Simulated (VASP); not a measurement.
# CdAu (P-6m2) in VASP: further runs

CdAu is run at these levels: PBEsol; tasks: single point.

Program: VASP 6.6.1. These are calculated values, not measurements. Logs are shortened: lines on timing, memory, paths and dates and some standing lists are left out, and cuts for length are marked.

## Step 1: The cell of the first run

It takes space group P-6m2 (No. 187, hexagonal). The conventional cell has a = 2.978 Å, b = 2.978 Å, c = 4.356 Å, α = 90.00°, β = 90.00°, γ = 120.00°. Within 3.7 Å of Cd (site symmetry -6m2) lie 6 Au at 2.78 Å and 6 Cd at 2.98 Å. Au (site symmetry -6m2) has 6 Cd at 2.78 Å and 6 Au at 2.98 Å within 3.7 Å.

## Step 2: Single point, PBEsol

INCAR

```
PREC = Accurate
ENCUT = 520
EDIFF = 1E-7
ISMEAR = 0
SIGMA = 0.15
LREAL = False
LASPH = True
NELM = 80
ALGO = Fast
ISIF = 2
LWAVE = False
LCHARG = True
GGA = PS
LELF = True
LVHAR = True
NBANDS = 18
```

KPOINTS

```
regular mesh
0
Gamma
  18 18 10
```

POSCAR

```
CdAu
1.0
    2.9783000000      0.0000000000      0.0000000000
   -1.4891500000      2.5792834601      0.0000000000
    0.0000000000      0.0000000000      4.3561000000
Cd Au
1 1
Direct
    0.0000000000      0.0000000000      0.0000000000
    0.3333333333      0.6666666667      0.5000000000
```

Potentials or basis: VASP PAW PBE potentials, release 64 (Cd, Au).

Started as:

```console
$ cat potpaw_PBE.64/Cd/POTCAR potpaw_PBE.64/Au/POTCAR > POTCAR
$ mpirun -np 1 vasp_std > vasp.out
```

OUTCAR:

```text
PREC = Accurate
   ENCUT = 520
   EDIFF = 1E-7
   ISMEAR = 0
   LREAL = False
   LASPH = True
   NELM = 80
   ISIF = 2
   GGA = PS

 ion  position               nearest neighbor table
   1  0.000  0.000  0.000-   2 2.78   2 2.78   2 2.78   2 2.78   2 2.78   2 2.78
   2  0.333  0.667  0.500-   1 2.78   1 2.78   1 2.78   1 2.78   1 2.78   1 2.78

  LATTYP: Found a hexagonal cell.
 ALAT       =     2.9783000000
 C/A-ratio  =     1.4626129000

  Lattice vectors:

 A1 = (   2.9783000000,   0.0000000000,   0.0000000000)
 A2 = (  -1.4891500000,   2.5792834601,   0.0000000000)
 A3 = (   0.0000000000,   0.0000000000,   4.3561000000)

Analysis of symmetry for initial positions (statically):
=====================================================================
 Subroutine PRICEL returns:
 Original cell was already a primitive cell.

 Routine SETGRP: Setting up the symmetry group for a
 hexagonal supercell.

 Subroutine GETGRP returns: Found 12 space group operations
 (whereof 12 operations were pure point group operations)
 out of a pool of 24 trial point group operations.

The static configuration has the point symmetry D_3h.

Analysis of symmetry for dynamics (positions and initial velocities):
=====================================================================
 Subroutine PRICEL returns:
 Original cell was already a primitive cell.

 Routine SETGRP: Setting up the symmetry group for a
 hexagonal supercell.

 Subroutine GETGRP returns: Found 12 space group operations
 (whereof 12 operations were pure point group operations)
 out of a pool of 24 trial point group operations.

The dynamic configuration has the point symmetry D_3h.

 Subroutine INISYM returns: Found 12 space group operations
 (whereof 12 operations are pure point group operations),
 and found     1 'primitive' translations

----------------------------------------------------------------------------------------

                                     Primitive cell

  volume of cell :      33.4630

  direct lattice vectors                    reciprocal lattice vectors
     2.978300000  0.000000000  0.000000000     0.335762012  0.193852288  0.000000000
    -1.489150000  2.579283460  0.000000000     0.000000000  0.387704576  0.000000000
     0.000000000  0.000000000  4.356100000     0.000000000  0.000000000  0.229563141

[... 80 lines left out ...]
   LASPH  =      T    aspherical Exc in radial PAW
   ENCUT  =  520.0 eV  38.22 Ry    6.18 a.u.   5.54  5.54  8.10*2*pi/ulx,y,z
   NELM   =     80;   NELMIN=  2; NELMDL= -5     # of ELM steps
   EDIFF  = 0.1E-06   stopping-criterion for ELM
   LREAL  =      F    real-space projection
   EDIFFG = 0.1E-05   stopping-criterion for IOM
   NSW    =      0    number of steps for IOM
   IBRION =     -1    ionic relax: 0-MD 1-quasi-New 2-CG
   NFREE  =      0    steps in history (QN), initial steepest desc. (CG)
   ISIF   =      2    stress and relaxation
   ISYM   =      2    0-nonsym 1-usesym 2-fastsym
   POTIM  = 0.5000    time-step for ionic-motion
   TEBEG  =    0.0;   TEEND  =   0.0 temperature during run
   PSTRESS=    0.0 pullay stress
   NELECT =      23.0000    total number of electrons
   NUPDOWN=      -1.0000    fix difference up-down
   EMIN   =  10.00;   EMAX   =-10.00  energy-range for DOS
   EFERMI =   0.00;   METHOD = LEGACY
   ISMEAR =     0;   SIGMA  =   0.15  broadening in eV -4-tet -1-fermi 0-gaus
   EFERMI_NEDOS =   21; number of points for ismear=-14 and -15
   IALGO  =     68    algorithm
   IMIX   =      4    mixing-type and parameters
     AMIX     =   0.40;   BMIX     =  1.00
     AMIX_MAG =   1.60;   BMIX_MAG =  1.00
  volume/ion in A,a.u.               =      16.73       112.91
  Fermi-wavevector in a.u.,A,eV,Ry     =   1.444760  2.730200 28.399862  2.087331
  Thomas-Fermi vector in A             =   2.563018
   LORBIT       =      0    0 simple, 1 ext, 2 COOP (PROOUT), +10 PAW based schemes
   GGA     = PS    functional components
   LHFCALC =     F    Hartree Fock is set to
   AEXX    =    0.0000 exact exchange contribution
   IVDW    =     0    specifies the selected vdW correction
   LEPSILON=     F    determine dielectric tensor
   LRPA    =     F    only Hartree local field effects (RPA)
 non-spin polarized calculation
 RMM-DIIS sequential band-by-band and
 Gauss-broadening in eV      SIGMA  =   0.15
  energy-cutoff  :      520.00
  volume of cell :       33.46
 maximum number of plane-waves:       934
 NGX is ok and might be reduce to    24
   NGX = 11   NGY = 11   NGZ = 17

 number of electron      22.9999992 magnetization

 Free energy of the ion-electron system (eV)
  ---------------------------------------------------
  ext. energy  EPLUGINS =         0.00000000
  ---------------------------------------------------
  free energy    TOTEN  =        -5.20130957 eV

  energy without entropy =       -5.19379914  energy(sigma->0) =       -5.19755436

 E-fermi :   7.2288     XC(G=0): -12.8092

 val. band max:        7.2206106083   @ k =   0.1667   0.1667   0.2000
 cond. band min:       7.2341361241   @ k =   0.3889   0.2222   0.2000
 fundamental gap:      0.0135255159
 Fermi energy:         7.2288311897

 k-point     1 :       0.0000    0.0000    0.0000
  band No.  band energies     occupation
      1      -3.3610      2.00000
      2      -2.8151      2.00000
      3      -2.0976      2.00000
      4      -2.0976      2.00000
      5      -1.5700      2.00000
      6      -1.5700      2.00000
[... 481 lines left out ...]
      5      -1.2742      2.00000
      6       0.9031      2.00000
[... 10 lines left out ...]
     17      17.9098      0.00000
     18      21.0033      0.00000

 [... further k-points ...]

------------------------ aborting loop because EDIFF is reached ----------------------------------------

  FORCE on cell =-STRESS in cart. coord.  units (eV):
  Direction    XX          YY          ZZ          XY          YZ          ZX
  --------------------------------------------------------------------------------------
  -------------------------------------------------------------------------------------
  Total        2.7483827      2.7483827      3.9688759      0.0000000      0.0000000     -0.0000000
  in kB      131.5898613    131.5898613    190.0258781      0.0000000      0.0000000     -0.0000000
  external PRESSURE =     151.0685336 kB  Pullay stress =       0.0000000 kB

 VOLUME and BASIS-vectors are now :
 -----------------------------------------------------------------------------
  energy-cutoff  :      520.00
  volume of cell :       33.46
      direct lattice vectors                 reciprocal lattice vectors
     2.978300000  0.000000000  0.000000000     0.335762012  0.193852288  0.000000000
    -1.489150000  2.579283460  0.000000000     0.000000000  0.387704576  0.000000000
     0.000000000  0.000000000  4.356100000     0.000000000  0.000000000  0.229563141

 POSITION                                       TOTAL-FORCE (eV/Angst)
 -----------------------------------------------------------------------------------
      0.00000      0.00000      0.00000         0.000000     -0.000000      0.000000
     -0.00000      1.71952      2.17805        -0.000000      0.000000      0.000000
 -----------------------------------------------------------------------------------
    total drift:                               -0.000000      0.000000     -0.000000

  FREE ENERGIE OF THE ION-ELECTRON SYSTEM (eV)
  ---------------------------------------------------
  free  energy   TOTEN  =        -5.2013095700 eV

  energy  without entropy=       -5.1937991448  energy(sigma->0) =       -5.19755436
```

It took 1.8 min on 1 thread of Intel Xeon 8259CL, shared host; peak memory 0.26 GiB.

Results:

```yaml
Free_energy: -5.2013 eV
Pressure: 15.1 GPa
Band_gap_on_the_k_mesh: zero (an odd number of electrons rules out a gap without spin polarisation)
```

Levels at points of the mesh, in eV from the Fermi level:
| k point | band 10 | band 11 | band 12 | band 13 | band 14 | band 15 |
| --- | --- | --- | --- | --- | --- | --- |
| (0.00, 0.00, 0.00) | -3.67 | -3.67 | -1.42 | 2.90 | 13.33 | 14.75 |
| (0.50, 0.00, 0.00) | -2.66 | -2.58 | -0.33 | 5.63 | 5.94 | 7.49 |
| (0.00, 0.00, 0.50) | -4.67 | -3.72 | -3.72 | 11.24 | 12.80 | 13.46 |
| (0.50, 0.00, 0.50) | -2.65 | -1.81 | -0.82 | 1.93 | 2.56 | 11.16 |

Caveat: the stress differs along the axes, from 13 to 19 GPa; the PAW data sets were made with another functional, which shifts forces and pressure a little; spin-orbit coupling is left out, which moves the levels of the heavy elements.

## Step 3: Single point, PBEsol

This run uses another cell than the first one, of 16.94 Å³/atom.

INCAR

```
SYSTEM = CdAu
ALGO = Fast
EDIFF = 1E-7
ENCUT = 520
GGA = PS
ISIF = 2
ISMEAR = 0
LASPH = .TRUE.
LCHARG = .TRUE.
LELF = .TRUE.
LREAL = .FALSE.
LVHAR = .TRUE.
LWAVE = .FALSE.
NBANDS = 18
NELM = 100
PREC = Accurate
SIGMA = 0.15
```

KPOINTS

```
k-points
0
G
  18 18 10
  0 0 0
```

POSCAR

```
CdAu
1.0
    2.8774000000      0.0000000000      0.0000000000
   -1.4387000000      2.4919014968      0.0000000000
    0.0000000000      0.0000000000      4.7242000000
Cd Au
1 1
Direct
    0.0000000000      0.0000000000      0.0000000000
    0.3333333333      0.6666666667      0.5000000000
```

Potentials or basis: VASP PAW PBE potentials, release 64 (Cd, Au).

Started as:

```console
$ cat potpaw_PBE.64/Cd/POTCAR potpaw_PBE.64/Au/POTCAR > POTCAR
$ mpirun -np 1 vasp_std > vasp.out
```

Run time: 2.2 min. Hardware: 1 thread of Intel Xeon 8259CL, shared host; peak memory 0.27 GiB.

Results (log left out):

```
Free energy            : -5.2499 eV
Pressure               : 10.6 GPa
Band gap on the k mesh : zero (an odd number of electrons rules out a gap without spin polarisation)
```

Stress tensor (GPa, compression positive):
```
12.23  0.00  0.00
 0.00 12.23  0.00
 0.00  0.00  7.45
```

Levels at points of the mesh, in eV from the Fermi level:
| k point | band 10 | band 11 | band 12 | band 13 | band 14 | band 15 |
| --- | --- | --- | --- | --- | --- | --- |
| (0.00, 0.00, 0.00) | -3.46 | -3.46 | -2.41 | 1.05 | 14.06 | 15.91 |
| (0.50, 0.00, 0.00) | -2.31 | -2.16 | 0.04 | 4.58 | 5.18 | 6.47 |
| (0.00, 0.00, 0.50) | -4.82 | -3.48 | -3.48 | 8.57 | 9.76 | 14.16 |
| (0.50, 0.00, 0.50) | -2.31 | -1.80 | -0.70 | 2.14 | 2.42 | 11.54 |

Caveat: the cell stands under pressure; the PAW data sets were made with another functional, which shifts forces and pressure a little; spin-orbit coupling is left out, which moves the levels of the heavy elements.
